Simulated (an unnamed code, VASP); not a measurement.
# Cross-check of MgO between VASP and the unnamed code, part 2 of 2

Aim: how closely do two programs agree when they are given the same cell, functional and k mesh? The cell is taken from a series of VASP runs on this material, whose earlier steps may have relaxed, scaled or displaced it; both programs get it as it stands.

VASP 6.6.1 and the unnamed code.

So far: The starting structure; the unnamed code: band structure, HSE06; VASP: band structure, HSE06.

## (3) VASP: band structure, HSE06 (continued)

Level of this step: HSE06; plane waves and PAW (Mg, O) (VASP).

Numbers of over 12 decimals in the logs are rounded to 6 here.

OUTCAR, selected parts (step 3):

```text
ion  position               nearest neighbor table
   1  0.000  0.000  0.000-   2 2.16   2 2.16   2 2.16   2 2.16   2 2.16   2 2.16
   2  0.333  0.667  0.500-   1 2.16   1 2.16   1 2.16   1 2.16   1 2.16   1 2.16

  LATTYP: Found a hexagonal cell.
 ALAT       =     2.9380209520
 C/A-ratio  =     0.9120697380

 Subroutine GETGRP returns: Found 12 space group operations
 (whereof 12 operations were pure point group operations)

The static configuration has the point symmetry D_3h.

 Found     28 irreducible k-points:

   k-points           NKPTS =     28   k-points in BZ     NKDIM =    216   number of bands    NBANDS=     10

   dimension x,y,z NGX =    24 NGY =   24 NGZ =   20
   dimension x,y,z NGXF=    48 NGYF=   48 NGZF=   40

   ENCUT  =  520.0 eV  38.22 Ry    6.18 a.u.   5.46  5.46  4.98*2*pi/ulx,y,z

   NELECT =       8.0000    total number of electrons

 k-points in reciprocal lattice and weights: Automatic mesh
   0.00000000  0.00000000  0.00000000       0.005
   0.16666667  0.00000000  0.00000000       0.028
   0.33333333  0.00000000  0.00000000       0.028
   0.50000000  0.00000000  0.00000000       0.014
   0.16666667  0.16666667  0.00000000       0.028
   0.33333333  0.16666667  0.00000000       0.056
   0.33333333  0.33333333  0.00000000       0.009
   0.00000000  0.00000000  0.16666667       0.009
   0.16666667  0.00000000  0.16666667       0.056
[...]
0.33333333  0.16666667  0.50000000       0.056
   0.33333333  0.33333333  0.50000000       0.009

  exchange ACFDT corr.  =         0.00000000  see jH, gK, PRB 81, 115126

 average (electrostatic) potential at core
       1 -31.7292       2 -63.6355

 E-fermi :   2.2981

 k-point     1 :       0.0000    0.0000    0.0000
  band No.  band energies     occupation
      1     -16.9007      2.00000
      2       1.4838      2.00000
      3       1.4838      2.00000
      4       1.6871      2.00000
      5       6.6894      0.00000
      6      15.8168      0.00000
      7      19.6196      0.00000
      8      19.6196      0.00000
      9      23.9344      0.00000
    ...

 k-point     2 :       0.1667    0.0000    0.0000
  band No.  band energies     occupation
      1     -16.6563      2.00000
      2      -0.0437      2.00000
      3       1.2728      2.00000
      4       1.7770      2.00000
      5       8.1243      0.00000
      6      15.6534      0.00000
      7      17.9870      0.00000
      8      20.3601      0.00000
      9      24.7697      0.00000
    ...

 k-point     3 :       0.3333    0.0000    0.0000
  band No.  band energies     occupation
      1     -16.1179      2.00000
      2      -2.1793      2.00000
      3       0.8821      2.00000
      4       1.9659      2.00000
      5       9.9333      0.00000
      6      14.5444      0.00000
      7      17.7965      0.00000
      8      21.6768      0.00000
      9      23.6018      0.00000
    ...

  Total       -0.6957122     -0.6957122     -0.8747189      0.0000000      0.0000000      0.0000000
  in kB      -55.6438123    -55.6438123    -69.9609601      0.0000000      0.0000000      0.0000000
  external PRESSURE =     -60.4161949 kB  Pullay stress =       0.0000000 kB

  energy-cutoff  :      520.00
  volume of cell :       20.03
      direct lattice vectors                 reciprocal lattice vectors
     2.938020952  0.000000000  0.000000000     0.340365170  0.196509922  0.000000000
    -1.469010476  2.544400781  0.000000000     0.000000000  0.393019845  0.000000000
     0.000000000  0.000000000  2.679680000     0.000000000  0.000000000  0.373178887

 POSITION                                       TOTAL-FORCE (eV/Angst)
 -----------------------------------------------------------------------------------
      0.00000      0.00000      0.00000         0.000000      0.000000      0.000000
     -0.00000      1.69627      1.33984         0.000000      0.000000      0.000000
 -----------------------------------------------------------------------------------
    total drift:                                0.000001     -0.000000      0.000000

  FREE ENERGIE OF THE ION-ELECTRON SYSTEM (eV)
  ---------------------------------------------------
  free  energy   TOTEN  =       -13.4832994607 eV

  energy  without entropy=      -13.4832994607  energy(sigma->0) =      -13.48329946

 total charge
# of ion       s       p       d       tot
------------------------------------------
    1        0.141   0.160   0.065   0.367
    2        1.550   3.541   0.000   5.091
--------------------------------------------------
tot          1.691   3.701   0.065   5.457

[... 3 further parts left out ...]
```

The run ends at a pressure of -6.04 GPa.

## (4) Side by side

Known differences besides the potentials themselves: exact exchange at q = 0 is treated differently, which shows on coarse meshes; VASP keeps PBE cores, the unnamed code makes them for the functional; the data sets hold 16 valence electrons in the unnamed code (default PAW (the set named soft_2) files) and 8 in VASP; the cutoff is 420 eV in the unnamed code and 520 eV in VASP; VASP takes a coarser grid for exact exchange (PRECFOCK = Fast). Total energies have different zeros and are not compared.

The two programs side by side:

```tsv
quantity	unnamed code	VASP	difference
pressure (GPa)	-5.70	-6.04	+0.34
pressure without the unnamed code's Pulay correction (GPa)	-6.13	-6.04	-0.09
gap over the path points (eV)	4.618	4.572	+0.046
```

Levels at points of the path, from each program's valence-band top (eV; 3 filled, then empty):

```tsv
k (reciprocal lattice)	unnamed code	VASP
0.000 0.000 0.000	-0.63 -0.63 -0.42 4.62 13.72	-0.63 -0.63 -0.43 4.57 13.70
0.429 0.000 0.000	-5.01 -1.37 -0.07 8.27 12.55	-5.02 -1.38 -0.07 8.23 12.50
0.405 0.190 0.000	-4.73 -2.62 -0.02 9.58 12.78	-4.75 -2.63 -0.02 9.55 12.73
0.333 0.333 0.000	-3.91 -3.87 0.00 10.32 13.46	-3.93 -3.89 0.00 10.30 13.40
0.190 0.190 0.000	-3.95 -1.77 -0.15 8.28 12.51	-3.97 -1.78 -0.15 8.24 12.46
0.000 0.000 0.071	-0.83 -0.61 -0.61 4.94 13.79	-0.84 -0.61 -0.61 4.89 13.77
0.000 0.000 0.500	-5.67 -0.09 -0.09 10.13 11.01	-5.69 -0.09 -0.09 10.09 10.97
0.429 0.000 0.500	-4.08 -3.44 -0.85 7.68 13.31	-4.10 -3.46 -0.85 7.63 13.27
0.381 0.238 0.500	-3.82 -3.09 -2.06 7.94 12.90	-3.83 -3.11 -2.07 7.89 12.82
0.190 0.190 0.500	-4.47 -2.58 -1.07 8.59 13.78	-4.49 -2.59 -1.07 8.54 13.74
```

Among the levels compared at these points, filled levels agree within 20 meV and empty ones within 90 meV. The unnamed code's pressure holds a Pulay correction of 0.43 GPa; VASP's holds none.

## (5) What came out

```yaml
difference_in_gap_over_the_path_points_band_structure_hse06: 0.046 eV
```

In words: The difference in gap over the path points is 0.046 eV (band structure, HSE06), within the 0.08 eV picked in this series as the mark of a large difference. Such differences can come from data sets, numerical settings and the points named under the comparisons, not from the functional's error against experiment.

What the underlying runs cost (SCF and bands, HSE06, MgO, 2 atoms, k-mesh 6×6×6), on shared hosts:

| program | cutoff | hardware | wall time |
| --- | --- | --- | --- |
| VASP | 520 eV | 4 MPI ranks of Intel Xeon 6975P-C (Granite Rapids) | not given |
| unnamed code | 420 eV | 4 threads of Arm Neoverse V1 | 13 s |

[Lines on the potential files, build, host, timing and source positions are cut from VASP's logs without a mark.]

[Logs are printed without paths, hosts, clocks, repeated set-up lines and the standing remarks that a program may print on its own settings, such as how far it seeks lower states.]

[Hosts, paths, dates, database ids (printed as entryN), source tags and the programs' standing remarks are cut or masked in the printed files.]
